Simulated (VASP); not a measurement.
# How k-mesh and plane-wave cutoff change a VASP run on AlNi3, part 2 of 3

A convergence test on AlNi3: the k-mesh and plane-wave cutoff. The series runs use LDA. The start is a computed cell from the Materials Project.

VASP 6.6.1; LDA, spin-polarised from a ferromagnetic start; plane waves and PAW (Al, Ni).

So far. Step 5 (K-mesh: 6 6 6): Against the run before the energy moves by +20.85 meV an atom and the pressure by +0.49 GPa, after 16 cycles in 10 s.

### 6. K-mesh: 8 8 8

The input, INCAR:

```
SYSTEM = AlNi3
PREC = Accurate
ENCUT = 400
EDIFF = 1E-06
NELM = 100
ISMEAR = -1
SIGMA = 0.05
LREAL = .FALSE.
ALGO = Normal
GGA = CA
NBANDS = 26
ISPIN = 2
MAGMOM = 0 1 1 1
LASPH = .TRUE.
LMAXMIX = 4
LORBIT = 11
LWAVE = .FALSE.
LCHARG = .FALSE.
KPAR = 4
ISIF = 2
```

The input, POSCAR:

```
AlNi3
1.0
    3.5230547267      0.0000000000      0.0000000000
    0.0000000000      3.5230547267      0.0000000000
    0.0000000000      0.0000000000      3.5230547267
Al Ni
1 3
Direct
    0.0000000000      0.0000000000      0.0000000000
    0.0000000000      0.5000000000      0.5000000000
    0.5000000000      0.0000000000      0.5000000000
    0.5000000000      0.5000000000      0.0000000000
```

The input, KPOINTS:

```
Automatic mesh
0
Gamma
8 8 8
0 0 0
```

Potentials, in the order of the species: Al and Ni (PBE family, release 64).

Run with:

```bash
$ mpirun -np 4 vasp_std
```

What it wrote:

```text
[... set-up lines as in an earlier step ...]
 entering main loop
       N       E                     dE             d eps       ncg     rms          rms(c)
DAV:   1     0.166935964430E+03    0.16694E+03   -0.12004E+04  3720   0.135E+03
DAV:   2    -0.217308628151E+02   -0.18867E+03   -0.17624E+03  3650   0.279E+02
DAV:   3    -0.305456269856E+02   -0.88148E+01   -0.84661E+01  4142   0.802E+01
DAV:   4    -0.306899959216E+02   -0.14437E+00   -0.14422E+00  4392   0.947E+00
[...]
DAV:  16    -0.258417682292E+02   -0.85582E-05   -0.20480E-05  4368   0.785E-02    0.861E-03
DAV:  17    -0.258417695966E+02   -0.13673E-05   -0.39015E-06  3020   0.217E-02    0.350E-03
DAV:  18    -0.258417697613E+02   -0.16473E-06   -0.26002E-07  1894   0.582E-03
   1 F= -.25841770E+02 E0= -.25822265E+02  d E =-.390098E-01  mag=     0.3760
```

Elapsed: 17 s, on 4 MPI ranks of Intel Xeon Platinum 8375C at 2.90GHz (Ice Lake), shared host; peak memory 0.62 GiB.

OUTCAR, selected parts (step 6):

```text
  Total       -1.9267775     -1.9267775     -1.9267775      0.0000000     -0.0000000      0.0000000
  in kB      -70.5966299    -70.5966299    -70.5966299      0.0000000     -0.0000000      0.0000000
  external PRESSURE =     -70.5966299 kB  Pullay stress =       0.0000000 kB

  FREE ENERGIE OF THE ION-ELECTRON SYSTEM (eV)
  ---------------------------------------------------
  free  energy   TOTEN  =       -25.8417697613 eV

  energy  without entropy=      -25.8027599739  energy(sigma->0) =      -25.82226487

 magnetization (x)
# of ion       s       p       d       tot
------------------------------------------
    1       -0.000  -0.004   0.000  -0.004
    2       -0.001  -0.003   0.134   0.130
    3       -0.001  -0.003   0.134   0.130
    4       -0.001  -0.003   0.134   0.130
--------------------------------------------------
tot         -0.003  -0.012   0.403   0.388

[... 2 parts as in an earlier step ...]

[... 2 further parts left out ...]
[key lines of the parts left out:]
E-fermi :   9.5331
```

Against the run before the energy moves by +0.57 meV an atom and the pressure by -0.06 GPa, after 18 cycles in 17 s.

### 7. K-mesh: 9 9 9

INCAR is that of step 6.

POSCAR is that of step 6.

The input, KPOINTS:

```
Automatic mesh
0
Gamma
9 9 9
0 0 0
```

Run with:

```bash
$ mpirun -np 4 vasp_std
```

What it wrote:

```text
[... set-up lines as in an earlier step ...]
 entering main loop
       N       E                     dE             d eps       ncg     rms          rms(c)
DAV:   1     0.167700949732E+03    0.16770E+03   -0.12071E+04  3712   0.137E+03
DAV:   2    -0.216662552421E+02   -0.18937E+03   -0.17627E+03  3642   0.280E+02
DAV:   3    -0.305447315722E+02   -0.88785E+01   -0.85036E+01  4104   0.806E+01
DAV:   4    -0.306887604036E+02   -0.14403E+00   -0.14387E+00  4424   0.945E+00
[...]
DAV:  11    -0.258454697647E+02    0.29394E-03   -0.17481E-04  4384   0.135E-01    0.801E-02
DAV:  12    -0.258454648031E+02    0.49616E-05   -0.21426E-05  5268   0.722E-02    0.352E-02
DAV:  13    -0.258454640247E+02    0.77848E-06   -0.31074E-06  3518   0.184E-02
   1 F= -.25845464E+02 E0= -.25825623E+02  d E =-.396821E-01  mag=     0.2449
```

Elapsed: 12 s, on 4 MPI ranks; peak memory 0.59 GiB.

OUTCAR, selected parts (step 7):

```text
  Total       -1.9155328     -1.9155328     -1.9155328     -0.0000000      0.0000000     -0.0000000
  in kB      -70.1846299    -70.1846299    -70.1846299     -0.0000000      0.0000000     -0.0000000
  external PRESSURE =     -70.1846299 kB  Pullay stress =       0.0000000 kB

  FREE ENERGIE OF THE ION-ELECTRON SYSTEM (eV)
  ---------------------------------------------------
  free  energy   TOTEN  =       -25.8454640247 eV

  energy  without entropy=      -25.8057819473  energy(sigma->0) =      -25.82562299

 magnetization (x)
# of ion       s       p       d       tot
------------------------------------------
    1       -0.000  -0.002   0.000  -0.002
    2       -0.001  -0.002   0.088   0.085
    3       -0.001  -0.002   0.088   0.085
    4       -0.001  -0.002   0.088   0.085
--------------------------------------------------
tot         -0.002  -0.009   0.263   0.252

[... 3 parts as in an earlier step ...]

[... 1 further part left out ...]
[key lines of the parts left out:]
E-fermi :   9.5275
```

Against the run before the energy moves by -0.84 meV an atom and the pressure by +0.04 GPa, after 13 cycles in 12 s.

### 8. K-mesh: 12 12 12

INCAR is that of step 7.

POSCAR is that of step 7.

The input, KPOINTS:

```
Automatic mesh
0
Gamma
12 12 12
0 0 0
```

Run with:

```bash
$ mpirun -np 4 vasp_std
```

What it wrote:

```text
[... set-up lines as in an earlier step ...]
 entering main loop
       N       E                     dE             d eps       ncg     rms          rms(c)
DAV:   1     0.167744343260E+03    0.16774E+03   -0.11972E+04  8920   0.136E+03
DAV:   2    -0.215501335913E+02   -0.18929E+03   -0.17648E+03  8756   0.279E+02
DAV:   3    -0.305423772721E+02   -0.89922E+01   -0.86097E+01  9872   0.808E+01
DAV:   4    -0.306887104634E+02   -0.14633E+00   -0.14618E+00 10530   0.957E+00
[...]
DAV:  12    -0.258446349075E+02    0.62735E-05   -0.22515E-05 12604   0.732E-02    0.381E-02
DAV:  13    -0.258446337582E+02    0.11493E-05   -0.35645E-06  8792   0.191E-02    0.193E-02
DAV:  14    -0.258446328529E+02    0.90530E-06   -0.57223E-07  6046   0.116E-02
   1 F= -.25844633E+02 E0= -.25824661E+02  d E =-.399436E-01  mag=     0.2436
```

Wall time 27 s (4 MPI ranks); peak memory 0.78 GiB; 1.7 min of CPU time.

From OUTCAR (step 8):

```text
  Total       -1.9303487     -1.9303487     -1.9303487      0.0000000     -0.0000000      0.0000000
  in kB      -70.7274800    -70.7274800    -70.7274800      0.0000000     -0.0000000      0.0000000
  external PRESSURE =     -70.7274800 kB  Pullay stress =       0.0000000 kB

  FREE ENERGIE OF THE ION-ELECTRON SYSTEM (eV)
  ---------------------------------------------------
  free  energy   TOTEN  =       -25.8446328529 eV

  energy  without entropy=      -25.8046892801  energy(sigma->0) =      -25.82466107

 magnetization (x)
# of ion       s       p       d       tot
------------------------------------------
    1       -0.000  -0.002   0.000  -0.003
    2       -0.001  -0.002   0.088   0.085
    3       -0.001  -0.002   0.088   0.085
    4       -0.001  -0.002   0.088   0.085
--------------------------------------------------
tot         -0.002  -0.009   0.263   0.252

[... 2 parts as in an earlier step ...]

[... 2 further parts left out ...]
[key lines of the parts left out:]
E-fermi :   9.5256
```

Against the run before the energy moves by +0.24 meV an atom and the pressure by -0.05 GPa, after 14 cycles in 27 s.

### 9. The k-mesh series as a table

This step: convergence of LDA results with the mesh; plane waves and PAW (VASP 6.6.1).

This step runs nothing: it gathers the runs above.

Differences are taken from the run with 12 12 12. Results of the series, by row:

| setting | status | energy less the reference (meV/atom) | pressure (GPa) | moment (μB) | SCF cycles | wall time (s) |
| --- | --- | --- | --- | --- | --- | --- |
| 2 2 2 | converged | -45.44 | -7.535 | 1.214 | 16 | 5 |
| 3 3 3 | converged | 25.42 | -6.03 | 0.0945 | 16 | 4 |
| 4 4 4 | converged | -20.82 | -7.494 | 5.00e-4 | 14 | 6.8 |
| 6 6 6 | converged | 0.02896 | -7.001 | 0.4774 | 16 | 10.4 |
| 8 8 8 | converged | 0.599 | -7.06 | 0.376 | 18 | 17.2 |
| 9 9 9 | converged | -0.2405 | -7.018 | 0.2449 | 13 | 12.4 |
| 12 12 12 | converged | 0 | -7.073 | 0.2436 | 14 | 27 |

### 10. Plane-wave cutoff: ENCUT = 160

This step: LDA, spin-polarised from a ferromagnetic start; plane waves and PAW (Al, Ni) (VASP 6.6.1).

The basis grows with ENCUT, and energy and stress both move with it.

INCAR: that of step 8 with these lines changed.

```diff
@@ -2,3 +2,3 @@
 PREC = Accurate
-ENCUT = 400
+ENCUT = 160
 EDIFF = 1E-06
```

POSCAR is that of step 8.

The input, KPOINTS:

```
Automatic mesh
0
Gamma
6 6 6
0 0 0
```

Run with:

```bash
$ mpirun -np 4 vasp_std
```

What it wrote:

```text
[... set-up lines as in an earlier step ...]
 entering main loop
       N       E                     dE             d eps       ncg     rms          rms(c)
DAV:   1     0.608975008442E+02    0.60898E+02   -0.68999E+03  2160   0.521E+02
DAV:   2    -0.278043866314E+02   -0.88702E+02   -0.80094E+02  2106   0.143E+02
DAV:   3    -0.295304831617E+02   -0.17261E+01   -0.17125E+01  2396   0.227E+01
DAV:   4    -0.295345811811E+02   -0.40980E-02   -0.40974E-02  2254   0.110E+00
DAV:   5    -0.295345948363E+02   -0.13655E-04   -0.13655E-04  2360   0.654E-02    0.380E+01
DAV:   6    -0.234922825651E+02    0.60423E+01   -0.82697E+01  2188   0.944E+01    0.210E+01
DAV:   7    -0.167206215430E+02    0.67717E+01   -0.16290E+01  2216   0.360E+01    0.467E+00
DAV:   8    -0.166204290146E+02    0.10019E+00   -0.37891E-01  2214   0.319E+00    0.223E+00
DAV:   9    -0.166099629358E+02    0.10466E-01   -0.25938E-02  2238   0.810E-01    0.660E-01
DAV:  10    -0.166088492796E+02    0.11137E-02   -0.23146E-03  2194   0.281E-01    0.463E-01
DAV:  11    -0.166087849153E+02    0.64364E-04   -0.24139E-04  2274   0.101E-01    0.954E-02
DAV:  12    -0.166087844618E+02    0.45353E-06   -0.13805E-05  2280   0.271E-02    0.340E-02
DAV:  13    -0.166087809339E+02    0.35278E-05   -0.56258E-06  2234   0.183E-02    0.142E-02
DAV:  14    -0.166087813818E+02   -0.44782E-06   -0.61885E-07  1434   0.837E-03
   1 F= -.16608781E+02 E0= -.16597819E+02  d E =-.219252E-01  mag=    -0.0002
```

It took 4.6 s on 4 MPI ranks; peak memory 0.44 GiB; 15 s of CPU time.

From OUTCAR (step 10):

```text
   ENCUT  =  160.0 eV  11.76 Ry    3.43 a.u.   3.63  3.63  3.63*2*pi/ulx,y,z

   NELECT =      33.0000    total number of electrons

 E-fermi :   9.1935

 spin component 1
 k-point     1 :       0.0000    0.0000    0.0000
  band No.  band energies     occupation
    ...
      9       7.0695      1.00000
     10       7.0695      1.00000
     11       8.0007      1.00000
     12       8.0007      1.00000
     13       9.1295      0.78253
     14       9.5994      0.00030
     15       9.5994      0.00030
     16       9.5994      0.00030
     17      10.3566      0.00000
     18      10.3566      0.00000
    ...

 k-point     2 :       0.1667    0.0000    0.0000
  band No.  band energies     occupation
    ...
     12       7.9682      1.00000
     13       8.7969      0.99964
     14       9.0312      0.96256
     15       9.0312      0.96256
     16       9.0870      0.89387
     17       9.4525      0.00559
     18      11.3247      0.00000
     19      11.3247      0.00000
     20      16.1390      0.00000
     21      16.6360      0.00000
    ...

  Total     -100.9113810   -100.9113810   -100.9113810      0.0000000      0.0000000     -0.0000000
  in kB    -3697.3670245  -3697.3670245  -3697.3670245      0.0000000      0.0000000     -0.0000000
  external PRESSURE =   -3697.3670245 kB  Pullay stress =       0.0000000 kB

 POSITION                                       TOTAL-FORCE (eV/Angst)
 -----------------------------------------------------------------------------------
      0.00000      0.00000      0.00000         0.000000      0.000000      0.000000
      0.00000      1.76153      1.76153         0.000000      0.000000      0.000000
      1.76153      0.00000      1.76153         0.000000      0.000000      0.000000
      1.76153      1.76153      0.00000         0.000000      0.000000      0.000000
 -----------------------------------------------------------------------------------
    total drift:                                0.000000      0.000000      0.000000

  FREE ENERGIE OF THE ION-ELECTRON SYSTEM (eV)
  ---------------------------------------------------
  free  energy   TOTEN  =       -16.6087813818 eV

  energy  without entropy=      -16.5868562102  energy(sigma->0) =      -16.59781880

 magnetization (x)
# of ion       s       p       d       tot
------------------------------------------
    1        0.000   0.000   0.000   0.000
    2       -0.000  -0.000  -0.000  -0.000
    3       -0.000  -0.000  -0.000  -0.000
    4       -0.000  -0.000  -0.000  -0.000
--------------------------------------------------
tot          0.000   0.000  -0.000  -0.000

[... 4 parts as in an earlier step ...]

[... 17 further parts left out ...]
```

The k-mesh is coarse for a metal.

This step gave:

* irreducible k points: 20
* free energy (TOTEN): -16.61 eV
* energy at zero smearing: -16.60 eV
* Fermi energy: 9.194 eV
* pressure: -369.7 GPa

The spin moment in the PAW sphere vanishes on all atoms.

The series starts at -4.1495 eV an atom and -369.74 GPa, after 14 cycles in 4.6 s.

### 11. Plane-wave cutoff: ENCUT = 200

INCAR: that of step 10 with these lines changed.

```diff
@@ -2,3 +2,3 @@
 PREC = Accurate
-ENCUT = 160
+ENCUT = 200
 EDIFF = 1E-06
```

POSCAR is that of step 10.

KPOINTS is that of step 10.

Run with:

```bash
$ mpirun -np 4 vasp_std
```

What it wrote:

```text
[... set-up lines as in an earlier step ...]
 entering main loop
       N       E                     dE             d eps       ncg     rms          rms(c)
DAV:   1     0.874636311897E+02    0.87464E+02   -0.79734E+03  2144   0.695E+02
DAV:   2    -0.279094691801E+02   -0.11537E+03   -0.10646E+03  2106   0.180E+02
DAV:   3    -0.309564986261E+02   -0.30470E+01   -0.30070E+01  2474   0.353E+01
DAV:   4    -0.309760364146E+02   -0.19538E-01   -0.19531E-01  2304   0.274E+00
[...]
DAV:  15    -0.248992027470E+02   -0.47936E-05   -0.45769E-06  1932   0.243E-02    0.127E-02
DAV:  16    -0.248992040297E+02   -0.12827E-05   -0.83030E-07  1218   0.104E-02    0.782E-03
DAV:  17    -0.248992046193E+02   -0.58966E-06   -0.99909E-07  1154   0.124E-02
   1 F= -.24899205E+02 E0= -.24879787E+02  d E =-.388350E-01  mag=     0.0005
```

Wall time 4.6 s (4 MPI ranks); peak memory 0.46 GiB.

From OUTCAR (step 11):

```text
  Total      -23.5940135    -23.5940135    -23.5940135     -0.0000000     -0.0000000      0.0000000
  in kB     -864.4785800   -864.4785800   -864.4785800     -0.0000000     -0.0000000      0.0000000
  external PRESSURE =    -864.4785800 kB  Pullay stress =       0.0000000 kB

  FREE ENERGIE OF THE ION-ELECTRON SYSTEM (eV)
  ---------------------------------------------------
  free  energy   TOTEN  =       -24.8992046193 eV

  energy  without entropy=      -24.8603695824  energy(sigma->0) =      -24.87978710

 magnetization (x)
# of ion       s       p       d       tot
------------------------------------------
    1       -0.000  -0.000   0.000  -0.000
    2       -0.000  -0.000   0.000   0.000
    3       -0.000  -0.000   0.000   0.000
    4       -0.000  -0.000   0.000   0.000
--------------------------------------------------
tot         -0.000  -0.000   0.001   0.001

[... 2 parts as in an earlier step ...]

[... 2 further parts left out ...]
[key lines of the parts left out:]
E-fermi :   9.3127
```

Against the run before the energy moves by -2070.49 meV an atom and the pressure by +283.29 GPa, after 17 cycles in 4.6 s.

### 12. Plane-wave cutoff: ENCUT = 240

INCAR: that of step 11 with these lines changed.

```diff
@@ -2,3 +2,3 @@
 PREC = Accurate
-ENCUT = 200
+ENCUT = 240
 EDIFF = 1E-06
```

POSCAR is that of step 11.

KPOINTS is that of step 11.

Run with:

```bash
$ mpirun -np 4 vasp_std
```

What it wrote:

```text
[... set-up lines as in an earlier step ...]
 entering main loop
       N       E                     dE             d eps       ncg     rms          rms(c)
DAV:   1     0.109421909403E+03    0.10942E+03   -0.86589E+03  2192   0.849E+02
DAV:   2    -0.263149878534E+02   -0.13574E+03   -0.12532E+03  2092   0.209E+02
DAV:   3    -0.306811903033E+02   -0.43662E+01   -0.42777E+01  2428   0.471E+01
DAV:   4    -0.307262649927E+02   -0.45075E-01   -0.45057E-01  2372   0.451E+00
[...]
DAV:  14    -0.257238315497E+02   -0.76049E-05   -0.46320E-06  2136   0.313E-02    0.210E-02
DAV:  15    -0.257238342233E+02   -0.26736E-05   -0.22999E-06  1580   0.209E-02    0.111E-02
DAV:  16    -0.257238347393E+02   -0.51605E-06   -0.63203E-07  1086   0.942E-03
   1 F= -.25723835E+02 E0= -.25703263E+02  d E =-.411442E-01  mag=     0.4573
```

Run time: 5.8 s. Hardware: 4 MPI ranks; peak memory 0.45 GiB; 20 s of CPU time.

From OUTCAR (step 12):

```text
  Total       -5.9029869     -5.9029869     -5.9029869      0.0000000      0.0000000     -0.0000000
  in kB     -216.2839213   -216.2839213   -216.2839213      0.0000000      0.0000000     -0.0000000
  external PRESSURE =    -216.2839213 kB  Pullay stress =       0.0000000 kB

  FREE ENERGIE OF THE ION-ELECTRON SYSTEM (eV)
  ---------------------------------------------------
  free  energy   TOTEN  =       -25.7238347393 eV

  energy  without entropy=      -25.6826905242  energy(sigma->0) =      -25.70326263

 magnetization (x)
# of ion       s       p       d       tot
------------------------------------------
    1        0.001  -0.004   0.000  -0.004
    2       -0.001  -0.002   0.160   0.157
    3       -0.001  -0.002   0.160   0.157
    4       -0.001  -0.002   0.160   0.157
--------------------------------------------------
tot         -0.002  -0.010   0.480   0.468

[... 2 parts as in an earlier step ...]

[... 2 further parts left out ...]
[key lines of the parts left out:]
E-fermi :   9.4852
```

Against the run before the energy moves by -205.87 meV an atom and the pressure by +64.82 GPa, after 16 cycles in 5.8 s.

### 13. Plane-wave cutoff: ENCUT = 270

INCAR: that of step 12 with these lines changed.

```diff
@@ -2,3 +2,3 @@
 PREC = Accurate
-ENCUT = 240
+ENCUT = 270
 EDIFF = 1E-06
```

POSCAR is that of step 12.

KPOINTS is that of step 12.

Run with:

```bash
$ mpirun -np 4 vasp_std
```

What it wrote:

```text
[... set-up lines as in an earlier step ...]
 entering main loop
       N       E                     dE             d eps       ncg     rms          rms(c)
DAV:   1     0.126060304586E+03    0.12606E+03   -0.93092E+03  2168   0.969E+02
DAV:   2    -0.251091939657E+02   -0.15117E+03   -0.14065E+03  2096   0.229E+02
DAV:   3    -0.305920195733E+02   -0.54828E+01   -0.53112E+01  2398   0.568E+01
DAV:   4    -0.306603992031E+02   -0.68380E-01   -0.68344E-01  2496   0.585E+00
[...]
DAV:  14    -0.258364061079E+02   -0.99586E-05   -0.71299E-06  2272   0.417E-02    0.214E-02
DAV:  15    -0.258364087945E+02   -0.26866E-05   -0.32799E-06  1756   0.256E-02    0.935E-03
DAV:  16    -0.258364091068E+02   -0.31231E-06   -0.51120E-07  1110   0.819E-03
   1 F= -.25836409E+02 E0= -.25816522E+02  d E =-.397736E-01  mag=     0.4766
```

The job ended after 9.2 s (4 MPI ranks; peak memory 0.47 GiB; 33 s of CPU time).

Parts of OUTCAR (step 13):

```text
  Total       -2.4599603     -2.4599603     -2.4599603     -0.0000000     -0.0000000      0.0000000
  in kB      -90.1323124    -90.1323124    -90.1323124     -0.0000000     -0.0000000      0.0000000
  external PRESSURE =     -90.1323124 kB  Pullay stress =       0.0000000 kB

 POSITION                                       TOTAL-FORCE (eV/Angst)
 -----------------------------------------------------------------------------------
      0.00000      0.00000      0.00000         0.000000      0.000000      0.000000
      0.00000      1.76153      1.76153         0.000000      0.000000      0.000000
      1.76153      0.00000      1.76153         0.000000      0.000000      0.000000
      1.76153      1.76153      0.00000         0.000000      0.000000      0.000000
 -----------------------------------------------------------------------------------
    total drift:                               -0.000000      0.000000      0.000000

  FREE ENERGIE OF THE ION-ELECTRON SYSTEM (eV)
  ---------------------------------------------------
  free  energy   TOTEN  =       -25.8364091068 eV

  energy  without entropy=      -25.7966355300  energy(sigma->0) =      -25.81652232

 magnetization (x)
# of ion       s       p       d       tot
------------------------------------------
    1        0.001  -0.005   0.000  -0.004
    2       -0.001  -0.002   0.167   0.164
    3       -0.001  -0.002   0.167   0.164
    4       -0.001  -0.002   0.167   0.164
--------------------------------------------------
tot         -0.002  -0.012   0.502   0.488

[... 1 part as in an earlier step ...]

[... 2 further parts left out ...]
[key lines of the parts left out:]
E-fermi :   9.5242
```

Against the run before the energy moves by -28.31 meV an atom and the pressure by +12.62 GPa, after 16 cycles in 9.2 s.

(Continued in part 3 of 3.)

[Lines on the potential files, build, host, timing and source positions are cut from VASP's logs without a mark.]

[Logs are printed without paths, hosts, clocks, repeated set-up lines and the standing remarks that a program may print on its own settings, such as how far it seeks lower states.]

[Hosts, paths, dates, database ids (printed as entryN), source tags and the programs' standing remarks are cut or masked in the printed files.]

[A measured line is paired with the nearest computed mode of its activity, which favours agreement.]

[In band tables of VASP the shares of atoms and orbitals are scaled to a sum of 1 inside the atoms' spheres.]
